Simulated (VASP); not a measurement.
# Lattice of Bi2S2O across functionals and dispersion corrections, part 2 of 3

How much does the cell of Bi2S2O depend on the functional? LASPH is on for some levels and off for others; the table marks which. The start is a computed cell from the Materials Project.

VASP 6.6.1, plane waves and PAW; the level of theory is named at each step.

So far. Step 2 (Relaxation with LDA): It ends with a largest force of 0.008 eV/Å and a pressure of 0.01 GPa. The conventional cell has a = 3.911 and c = 13.707 Å.

## (3) Relaxation with PBEsol

This step: PBEsol; plane waves and PAW (Bi_d, S, O) (VASP 6.6.1).

PBEsol restores the gradient expansion of exchange and is tuned for the cells of solids.

Contents of INCAR:

```
SYSTEM = Bi2S2O
PREC = Accurate
ENCUT = 560
EDIFF = 1E-06
NELM = 100
ISMEAR = -1
SIGMA = 0.05
LREAL = .FALSE.
ALGO = Normal
GGA = PS
NBANDS = 59
LORBIT = 11
LWAVE = .FALSE.
LCHARG = .FALSE.
KPAR = 8
IBRION = 2
NSW = 60
ISIF = 3
EDIFFG = -0.01
```

Contents of POSCAR:

```
Bi2S2O
1.0
    3.9541013900      0.0000000000      0.0000000000
    0.0000000000      3.9541013900      0.0000000000
    0.0000000000      0.0000000000     14.0505795800
Bi S O
4 4 2
Direct
    0.0000000000      0.5000000000      0.8664958300
    0.5000000000      0.0000000000      0.1335041700
    0.5000000000      0.0000000000      0.5890931400
    0.0000000000      0.5000000000      0.4109068600
    0.5000000000      0.0000000000      0.8943134100
    0.0000000000      0.5000000000      0.1056865900
    0.0000000000      0.5000000000      0.6874875200
    0.5000000000      0.0000000000      0.3125124800
    0.0000000000      0.0000000000      0.5000000000
    0.5000000000      0.5000000000      0.5000000000
```

Contents of KPOINTS:

```
Automatic mesh
0
Gamma
7 7 2
0 0 0
```

PAW data sets: Bi_d, S and O (PBE family, release 64).

Started as:

```console
> mpirun -np 8 vasp_std
```

Log:

```text
[banner, memory and clock lines left out]
running    8 mpi-ranks, on    1 nodes
 distrk:  each k-point on    1 cores,    8 groups
 distr:  one band on    1 cores,    1 groups

 POSCAR found type information on POSCAR BiS O
 POSCAR found :  3 types and      10 ions
 [... a notice as in an earlier step ...]

 [... a notice as in an earlier step ...]

 LDA part: xc-table for (Slater+PW92), standard interpolation
 POSCAR, INCAR and KPOINTS ok, starting setup
 FFT: planning ... GRIDC
 FFT: planning ... GRID_SOFT
 FFT: planning ... GRID
 WAVECAR not read
 entering main loop
       N       E                     dE             d eps       ncg     rms          rms(c)
DAV:   1     0.121662055467E+04    0.12166E+04   -0.47847E+04  2360   0.193E+03
DAV:   2     0.163221058465E+03   -0.10534E+04   -0.10164E+04  2360   0.528E+02
DAV:   3    -0.408695814183E+02   -0.20409E+03   -0.19246E+03  2826   0.225E+02
DAV:   4    -0.567040212400E+02   -0.15834E+02   -0.15440E+02  2776   0.603E+01
DAV:   5    -0.574893046566E+02   -0.78528E+00   -0.78176E+00  3114   0.136E+01    0.143E+01
DAV:   6    -0.522779155609E+02    0.52114E+01   -0.18614E+01  3619   0.307E+01    0.769E+00
DAV:   7    -0.522287074351E+02    0.49208E-01   -0.37424E+00  2682   0.818E+00    0.520E+00
DAV:   8    -0.522646903800E+02   -0.35983E-01   -0.13141E+00  3018   0.448E+00    0.191E+00
DAV:   9    -0.522140298299E+02    0.50661E-01   -0.17366E-01  3149   0.242E+00    0.424E-01
DAV:  10    -0.522174272721E+02   -0.33974E-02   -0.49569E-02  2666   0.944E-01    0.133E-01
DAV:  11    -0.522176233135E+02   -0.19604E-03   -0.28307E-03  3565   0.236E-01    0.679E-02
DAV:  12    -0.522176976097E+02   -0.74296E-04   -0.23881E-04  3026   0.689E-02    0.284E-02
DAV:  13    -0.522177046515E+02   -0.70417E-05   -0.32422E-05  2794   0.292E-02    0.154E-02
DAV:  14    -0.522177057704E+02   -0.11189E-05   -0.86331E-06  2362   0.136E-02    0.947E-03
DAV:  15    -0.522177059141E+02   -0.14371E-06   -0.13075E-06  1720   0.585E-03
   1 F= -.52217706E+02 E0= -.52217704E+02  d E =-.522177E+02
 curvature:   0.00 expect dE= 0.000E+00 dE for cont linesearch  0.000E+00
 trial: gam= 0.00000 g(F)=  0.424E-02 g(S)=  0.496E-01 ort = 0.000E+00 (trialstep = 0.100E+01)
 search vector abs. value=  0.538E-01
 bond charge predicted
       N       E                     dE             d eps       ncg     rms          rms(c)
DAV:   1    -0.528284409702E+02   -0.61074E+00   -0.17834E+01  3234   0.350E+01    0.482E+00
DAV:   2    -0.523226033550E+02    0.50584E+00   -0.13430E+00  3216   0.936E+00    0.172E+00
DAV:   3    -0.522323123878E+02    0.90291E-01   -0.31199E-01  3333   0.531E+00    0.387E-01
DAV:   4    -0.522319159934E+02    0.39639E-03   -0.40444E-02  3232   0.121E+00    0.280E-01
DAV:   5    -0.522324200135E+02   -0.50402E-03   -0.33526E-03  3279   0.258E-01    0.162E-01
DAV:   6    -0.522326170500E+02   -0.19704E-03   -0.67096E-04  3261   0.180E-01    0.595E-02
DAV:   7    -0.522326475139E+02   -0.30464E-04   -0.24879E-04  3290   0.110E-01    0.177E-02
DAV:   8    -0.522326477711E+02   -0.25721E-06   -0.27375E-05  2759   0.313E-02    0.857E-03
DAV:   9    -0.522326467401E+02    0.10310E-05   -0.33102E-06  2149   0.109E-02    0.362E-03
DAV:  10    -0.522326458720E+02    0.86809E-06   -0.64875E-07  1402   0.407E-03
   2 F= -.52232646E+02 E0= -.52232644E+02  d E =-.149400E-01
[... from here on, the cycles between the ionic steps are left out ...]
   3 F= -.52236511E+02 E0= -.52236509E+02  d E =-.188049E-01
   4 F= -.52242916E+02 E0= -.52242914E+02  d E =-.640561E-02
   5 F= -.52243398E+02 E0= -.52243395E+02  d E =-.688671E-02
   6 F= -.52245245E+02 E0= -.52245242E+02  d E =-.184706E-02
   7 F= -.52245260E+02 E0= -.52245257E+02  d E =-.186216E-02
   8 F= -.52246016E+02 E0= -.52246013E+02  d E =-.756070E-03
   9 F= -.52246104E+02 E0= -.52246101E+02  d E =-.844090E-03
  10 F= -.52246106E+02 E0= -.52246103E+02  d E =-.845857E-03
  11 F= -.52246084E+02 E0= -.52246081E+02  d E =-.824285E-03
  12 F= -.52246104E+02 E0= -.52246102E+02  d E =-.844664E-03
  13 F= -.52246191E+02 E0= -.52246189E+02  d E =-.869364E-04
  14 F= -.52246192E+02 E0= -.52246189E+02  d E =-.875966E-04
  15 F= -.52246270E+02 E0= -.52246267E+02  d E =-.780211E-04
  16 F= -.52246399E+02 E0= -.52246397E+02  d E =-.207294E-03
  17 F= -.52246409E+02 E0= -.52246406E+02  d E =-.216971E-03
  18 F= -.52246438E+02 E0= -.52246435E+02  d E =-.286407E-04
 trial-energy change:   -0.000029  1 .order   -0.000030   -0.000078    0.000018
 step:   0.8502(harm=  0.8502)  dis= 0.00136  next Energy=   -52.246441 (dE=-0.316E-04)
 bond charge predicted
       N       E                     dE             d eps       ncg     rms          rms(c)
DAV:   1    -0.522464431411E+02   -0.48747E-05   -0.65536E-04  2678   0.103E-01    0.147E-02
DAV:   2    -0.522464418932E+02    0.12478E-05   -0.29405E-05  2889   0.336E-02    0.731E-03
DAV:   3    -0.522464410509E+02    0.84236E-06   -0.24665E-06  1897   0.955E-03
  19 F= -.52246441E+02 E0= -.52246438E+02  d E =-.320891E-04
 curvature:  -0.99 expect dE=-0.205E-04 dE for cont linesearch -0.173E-05
 trial: gam= 0.00000 g(F)=  0.147E-04 g(S)=  0.593E-05 ort =-0.174E-04 (trialstep = 0.101E+01)
 search vector abs. value=  0.206E-04
 reached required accuracy - stopping structural energy minimisation
```

The job ended after 7.4 min (8 MPI ranks of AMD EPYC 7R43, shared host; peak memory 4.1 GiB).

OUTCAR, selected parts (step 3):

```text
 Found     20 irreducible k-points:

   NELECT =      96.0000    total number of electrons

 E-fermi :   6.3480

 k-point     1 :       0.0000    0.0000    0.0000
  band No.  band energies     occupation
    ...
     44       4.6583      2.00000
     45       4.8036      2.00000
     46       4.9544      2.00000
     47       5.0433      2.00000
     48       5.0433      2.00000
     49       7.3166      0.00000
     50       8.1051      0.00000
     51       9.7246      0.00000
     52       9.9019      0.00000
     53       9.9684      0.00000
    ...

 k-point     2 :       0.1429    0.0000    0.0000
  band No.  band energies     occupation
    ...
     44       4.7323      2.00000
     45       4.7947      2.00000
     46       4.9838      2.00000
     47       5.0864      2.00000
     48       5.1225      2.00000
     49       8.0148      0.00000
     50       8.4771      0.00000
     51       9.3411      0.00000
     52       9.5330      0.00000
     53       9.6732      0.00000
    ...

  Total       -0.0198546     -0.0198546      0.0209895      0.0000000      0.0000000      0.0000000
  in kB       -0.1483382     -0.1483382      0.1568173      0.0000000      0.0000000      0.0000000
  external PRESSURE =      -0.0466197 kB  Pullay stress =       0.0000000 kB

  energy-cutoff  :      560.00
  volume of cell :      214.45
      direct lattice vectors                 reciprocal lattice vectors
     3.933900117 -0.000000000 -0.000000000     0.254200658  0.000000000  0.000000000
     0.000000000  3.933900117 -0.000000000    -0.000000000  0.254200658 -0.000000000
    -0.000000000  0.000000000 13.857064977     0.000000000  0.000000000  0.072165354

 POSITION                                       TOTAL-FORCE (eV/Angst)
 -----------------------------------------------------------------------------------
     -0.00000      1.96695     12.02870        -0.000000      0.000000      0.006878
      1.96695      0.00000      1.82836         0.000000     -0.000000     -0.006878
      1.96695      0.00000      8.19115        -0.000000      0.000000      0.003279
     -0.00000      1.96695      5.66592         0.000000     -0.000000     -0.003279
      1.96695      0.00000     12.40268        -0.000000      0.000000      0.006306
     -0.00000      1.96695      1.45439         0.000000     -0.000000     -0.006306
     -0.00000      1.96695      9.51737         0.000000     -0.000000     -0.007394
      1.96695      0.00000      4.33969        -0.000000      0.000000      0.007394
     -0.00000      0.00000      6.92853        -0.000000     -0.000000      0.000000
      1.96695      1.96695      6.92853        -0.000000      0.000000      0.000000
 -----------------------------------------------------------------------------------
    total drift:                                0.000000      0.000000      0.000000

  FREE ENERGIE OF THE ION-ELECTRON SYSTEM (eV)
  ---------------------------------------------------
  free  energy   TOTEN  =       -52.2464410509 eV

  energy  without entropy=      -52.2464356180  energy(sigma->0) =      -52.24643833

 total charge
# of ion       s       p       d       tot
------------------------------------------
    1        1.606   1.070   9.983  12.658
    2        1.606   1.070   9.983  12.658
    3        1.630   0.869  10.014  12.512
    4        1.630   0.869  10.014  12.512
    5        1.352   2.316   0.000   3.669
    6        1.352   2.316   0.000   3.669
    7        1.345   2.336   0.000   3.681
    8        1.345   2.336   0.000   3.681
    9        1.572   3.380   0.000   4.952
   10        1.572   3.380   0.000   4.952
--------------------------------------------------
tot         15.010  19.942  39.993  74.945

[... 9 parts as in an earlier step ...]

[... 5 further parts left out ...]
```

CONTCAR:

```
Bi2S2O
   1.00000000000000
     3.9339001171923571   -0.0000000000000000   -0.0000000000000000
     0.0000000000000000    3.9339001171923571   -0.0000000000000000
    -0.0000000000000000    0.0000000000000000   13.8570649771851890
  Bi              S               O
     4     4     2
Direct
     0.0000000000000000    0.5000000000000000    0.8680556359129088
     0.5000000000000000    0.0000000000000000    0.1319443640870912
     0.5000000000000000    0.0000000000000000    0.5911169214046024
     0.0000000000000000    0.5000000000000000    0.4088830785953980
     0.5000000000000000    0.0000000000000000    0.8950436892876767
     0.0000000000000000    0.5000000000000000    0.1049563107123232
     0.0000000000000000    0.5000000000000000    0.6868246726873548
     0.5000000000000000    0.0000000000000000    0.3131753273126454
     0.0000000000000000    0.0000000000000000    0.5000000000000000
     0.5000000000000000    0.5000000000000000    0.5000000000000000
```

The PAW data sets were made with PBE, which is usual practice but a small mismatch for other functionals.

Step by step:

| step | energy less that of the first step (eV) | largest force (eV/Å) | pressure (GPa) | volume (Å³) |
| --- | --- | --- | --- | --- |
| 1 | 0.0000 | 0.1755 | -1.34 | 219.68 |
| 2 | -0.0149 | 0.3276 | 0.88 | 213.88 |
| 3 | -0.0188 | 0.2799 | 0.16 | 215.66 |
| 4 | -0.0252 | 0.0537 | 0.01 | 215.21 |
| 5 | -0.0257 | 0.0334 | -0.06 | 215.05 |
| 6 | -0.0275 | 0.0751 | 0.01 | 214.65 |
| 7 | -0.0276 | 0.0872 | 0.02 | 214.59 |
| 8 | -0.0283 | 0.0402 | -0.02 | 214.54 |
| 9 | -0.0284 | 0.0251 | -0.03 | 214.52 |
| 10 | -0.0284 | 0.0227 | -0.03 | 214.52 |
| 11 | -0.0284 | 0.0291 | -0.03 | 214.53 |
| 12 | -0.0284 | 0.0207 | -0.03 | 214.52 |
| 13 | -0.0285 | 0.0181 | 0.03 | 214.37 |
| 14 | -0.0285 | 0.0171 | 0.05 | 214.30 |
| 15 | -0.0286 | 0.0156 | 0.06 | 214.33 |
| 16 | -0.0287 | 0.0124 | 0.01 | 214.43 |
| 17 | -0.0287 | 0.0112 | -0.01 | 214.47 |
| 18 | -0.0287 | 0.0118 | -0.01 | 214.44 |
| 19 | -0.0287 | 0.0074 | 0.00 | 214.45 |

| conventional cell, symmetrised | before | after | change |
| --- | --- | --- | --- |
| a (Å) | 3.954 | 3.934 | -0.5 % |
| b (Å) | 3.954 | 3.934 | -0.5 % |
| c (Å) | 14.051 | 13.857 | -1.4 % |
| volume (Å³/atom) | 21.97 | 21.44 | -2.4 % |

The atoms that moved most (Å, as changes of fractional coordinates times the final cell):

| atom | dx | dy | dz | length |
| --- | --- | --- | --- | --- |
| Bi3 | 0.000 | 0.000 | 0.028 | 0.028 |
| Bi4 | 0.000 | 0.000 | -0.028 | 0.028 |
| Bi1 | 0.000 | 0.000 | 0.022 | 0.022 |
| Bi2 | 0.000 | 0.000 | -0.022 | 0.022 |
| S6 | 0.000 | 0.000 | -0.010 | 0.010 |
| S5 | 0.000 | 0.000 | 0.010 | 0.010 |
| S7 | 0.000 | 0.000 | -0.009 | 0.009 |
| S8 | 0.000 | 0.000 | 0.009 | 0.009 |

The relaxed structure:

```cif
data_structure
_symmetry_space_group_name_H-M 'P 1'
_symmetry_Int_Tables_number 1
_cell_length_a 3.9339
_cell_length_b 3.9339
_cell_length_c 13.8571
_cell_angle_alpha 90.000
_cell_angle_beta 90.000
_cell_angle_gamma 90.000
_cell_volume 214.45
loop_
_atom_site_label
_atom_site_type_symbol
_atom_site_fract_x
_atom_site_fract_y
_atom_site_fract_z
_atom_site_occupancy
Bi1 Bi 0.00000 0.50000 0.86806 1
Bi2 Bi 0.50000 0.00000 0.13194 1
Bi3 Bi 0.50000 0.00000 0.59112 1
Bi4 Bi 0.00000 0.50000 0.40888 1
S5 S 0.50000 0.00000 0.89504 1
S6 S 0.00000 0.50000 0.10496 1
S7 S 0.00000 0.50000 0.68682 1
S8 S 0.50000 0.00000 0.31318 1
O9 O 0.00000 0.00000 0.50000 1
O10 O 0.50000 0.50000 0.50000 1
```

This step gave:

```
free energy (TOTEN)             : -52.2464 eV
Fermi energy                    : 6.348 eV
pressure                        : -0.004662 GPa
SCF cycles over all ionic steps : 121
gap on the k-mesh               : 1.032 eV
least direct gap on the k-mesh  : 1.032 eV
```

It ends at 21.44 Å³/atom, -2.4 % from the start, with 0.00 GPa left. The conventional cell has a = 3.934 and c = 13.857 Å.

## (4) Relaxation with r2SCAN

This step: r2SCAN; plane waves and PAW (Bi_d, S, O) (VASP 6.6.1).

r2SCAN adds the kinetic-energy density, costs more than a GGA and is run with LASPH.

Changes to INCAR since step 3:

```diff
@@ -9,3 +9,4 @@
 ALGO = Normal
-GGA = PS
+METAGGA = R2SCAN
+LASPH = .TRUE.
 NBANDS = 59
```

POSCAR is that of step 3.

KPOINTS is that of step 3.

Started as:

```console
> mpirun -np 8 vasp_std
```

Log:

```text
[banner, memory and clock lines left out]
running    8 mpi-ranks, on    1 nodes
[...]
[... a notice as in an earlier step ...]

 [... a notice as in an earlier step ...]

 LDA part: xc-table for (None), standard interpolation
 POSCAR, INCAR and KPOINTS ok, starting setup
[...]
entering main loop
       N       E                     dE             d eps       ncg     rms          rms(c)
DAV:   1     0.995783788194E+03    0.99578E+03   -0.48954E+04  2360   0.197E+03
DAV:   2    -0.877620539785E+02   -0.10835E+04   -0.10451E+04  2360   0.540E+02
DAV:   3    -0.297646799053E+03   -0.20988E+03   -0.19836E+03  2884   0.232E+02
DAV:   4    -0.313697563733E+03   -0.16051E+02   -0.15670E+02  2784   0.618E+01
[...]
DAV:  14    -0.285419029451E+03   -0.28548E-04   -0.19665E-04  2898   0.725E-02    0.146E-02
DAV:  15    -0.285419032398E+03   -0.29473E-05   -0.24264E-05  2754   0.250E-02    0.156E-02
DAV:  16    -0.285419032507E+03   -0.10918E-06   -0.15898E-06  1842   0.843E-03
   1 F= -.28541903E+03 E0= -.28541903E+03  d E =-.285419E+03
[... from here on, the cycles between the ionic steps are left out ...]
   2 F= -.28542020E+03 E0= -.28542020E+03  d E =-.117238E-02
   3 F= -.28542080E+03 E0= -.28542080E+03  d E =-.176995E-02
   4 F= -.28542101E+03 E0= -.28542101E+03  d E =-.205404E-03
   5 F= -.28542101E+03 E0= -.28542101E+03  d E =-.207821E-03
   6 F= -.28542103E+03 E0= -.28542103E+03  d E =-.223733E-03
   7 F= -.28542116E+03 E0= -.28542116E+03  d E =-.137239E-03
   8 F= -.28542143E+03 E0= -.28542143E+03  d E =-.399666E-03
   9 F= -.28542128E+03 E0= -.28542128E+03  d E =-.256001E-03
  10 F= -.28542148E+03 E0= -.28542148E+03  d E =-.449303E-03
  11 F= -.28542168E+03 E0= -.28542168E+03  d E =-.202996E-03
  12 F= -.28542183E+03 E0= -.28542183E+03  d E =-.350275E-03
[...]
reached required accuracy - stopping structural energy minimisation
```

Run time: 19 min. Hardware: 8 MPI ranks; peak memory 4.3 GiB; 2.5 h of CPU time.

From OUTCAR (step 4):

```text
  Total        0.0722068      0.0722068     -0.0761275      0.0000000      0.0000000      0.0000000
  in kB        0.5245072      0.5245072     -0.5529872      0.0000000      0.0000000      0.0000000
  external PRESSURE =       0.1653424 kB  Pullay stress =       0.0000000 kB

 POSITION                                       TOTAL-FORCE (eV/Angst)
 -----------------------------------------------------------------------------------
     -0.00000      1.97990     12.17927         0.000000     -0.000000     -0.008160
      1.97990      0.00000      1.88737        -0.000000      0.000000      0.008160
      1.97990      0.00000      8.28941         0.000000     -0.000000     -0.005914
     -0.00000      1.97990      5.77723        -0.000000      0.000000      0.005914
      1.97990      0.00000     12.56104         0.000000     -0.000000     -0.005903
     -0.00000      1.97990      1.50560        -0.000000      0.000000      0.005903
     -0.00000      1.97990      9.67172         0.000000     -0.000000     -0.008772
      1.97990      0.00000      4.39493        -0.000000      0.000000      0.008772
     -0.00000      0.00000      7.03332        -0.000000     -0.000000     -0.000000
      1.97990      1.97990      7.03332        -0.000000      0.000000     -0.000000
 -----------------------------------------------------------------------------------
    total drift:                                0.000000      0.000000      0.000000

  FREE ENERGIE OF THE ION-ELECTRON SYSTEM (eV)
  ---------------------------------------------------
  free  energy   TOTEN  =      -285.4218257683 eV

  energy  without entropy=     -285.4218255256  energy(sigma->0) =     -285.42182565

[... 2 parts as in an earlier step ...]

[... 2 further parts left out ...]
[key lines of the parts left out:]
E-fermi :   6.1469
```

The bonds form layers, held to each other by dispersion, which r2SCAN holds only at short range, so the spacing between them may come out too wide.

Step by step:

| step | energy less that of the first step (eV) | largest force (eV/Å) | pressure (GPa) | volume (Å³) |
| --- | --- | --- | --- | --- |
| 1 | 0.0000 | 0.0863 | 0.31 | 219.68 |
| 2 | -0.0012 | 0.0456 | -0.27 | 221.05 |
| 3 | -0.0018 | 0.0392 | -0.06 | 220.55 |
| 4 | -0.0020 | 0.0376 | 0.00 | 220.40 |
| 5 | -0.0020 | 0.0389 | 0.06 | 220.30 |
| 6 | -0.0020 | 0.0380 | 0.06 | 220.34 |
| 7 | -0.0021 | 0.0346 | 0.04 | 220.36 |
| 8 | -0.0024 | 0.0287 | 0.02 | 220.43 |
| 9 | -0.0022 | 0.0781 | -0.01 | 220.56 |
| 10 | -0.0024 | 0.0446 | 0.00 | 220.47 |
| 11 | -0.0026 | 0.0257 | 0.01 | 220.52 |
| 12 | -0.0028 | 0.0088 | 0.02 | 220.57 |

| conventional cell, symmetrised | before | after | change |
| --- | --- | --- | --- |
| a (Å) | 3.954 | 3.960 | +0.1 % |
| b (Å) | 3.954 | 3.960 | +0.1 % |
| c (Å) | 14.051 | 14.067 | +0.1 % |
| volume (Å³/atom) | 21.97 | 22.06 | +0.4 % |

The atoms that moved most (Å, as changes of fractional coordinates times the final cell):

| atom | dx | dy | dz | length |
| --- | --- | --- | --- | --- |
| S6 | 0.000 | 0.000 | 0.019 | 0.019 |
| S5 | 0.000 | 0.000 | -0.019 | 0.019 |
| Bi1 | 0.000 | 0.000 | -0.009 | 0.009 |
| Bi2 | 0.000 | 0.000 | 0.009 | 0.009 |

The relaxed structure:

```xyz
10
Lattice="3.9598 0.0000 0.0000 0.0000 3.9598 0.0000 0.0000 0.0000 14.0666" Properties=species:S:1:pos:R:3 pbc="T T T"
Bi    0.0000    1.9799   12.1793
Bi    1.9799    0.0000    1.8874
Bi    1.9799    0.0000    8.2894
Bi    0.0000    1.9799    5.7772
S     1.9799    0.0000   12.5610
S     0.0000    1.9799    1.5056
S     0.0000    1.9799    9.6717
S     1.9799    0.0000    4.3949
O     0.0000    0.0000    7.0333
O     1.9799    1.9799    7.0333
```

It ends at 22.06 Å³/atom, +0.4 % from the start, with 0.02 GPa left. The conventional cell has a = 3.960 and c = 14.067 Å.

(Continued in part 3 of 3.)

[Lines on the potential files, build, host, timing and source positions are cut from VASP's logs without a mark.]

[Logs are printed without paths, hosts, clocks, repeated set-up lines and the standing remarks that a program may print on its own settings, such as how far it seeks lower states.]

[Hosts, paths, dates, database ids (printed as entryN), source tags and the programs' standing remarks are cut or masked in the printed files.]

[A measured line is paired with the nearest computed mode of its activity, which favours agreement.]

[In band tables of VASP the shares of atoms and orbitals are scaled to a sum of 1 inside the atoms' spheres.]
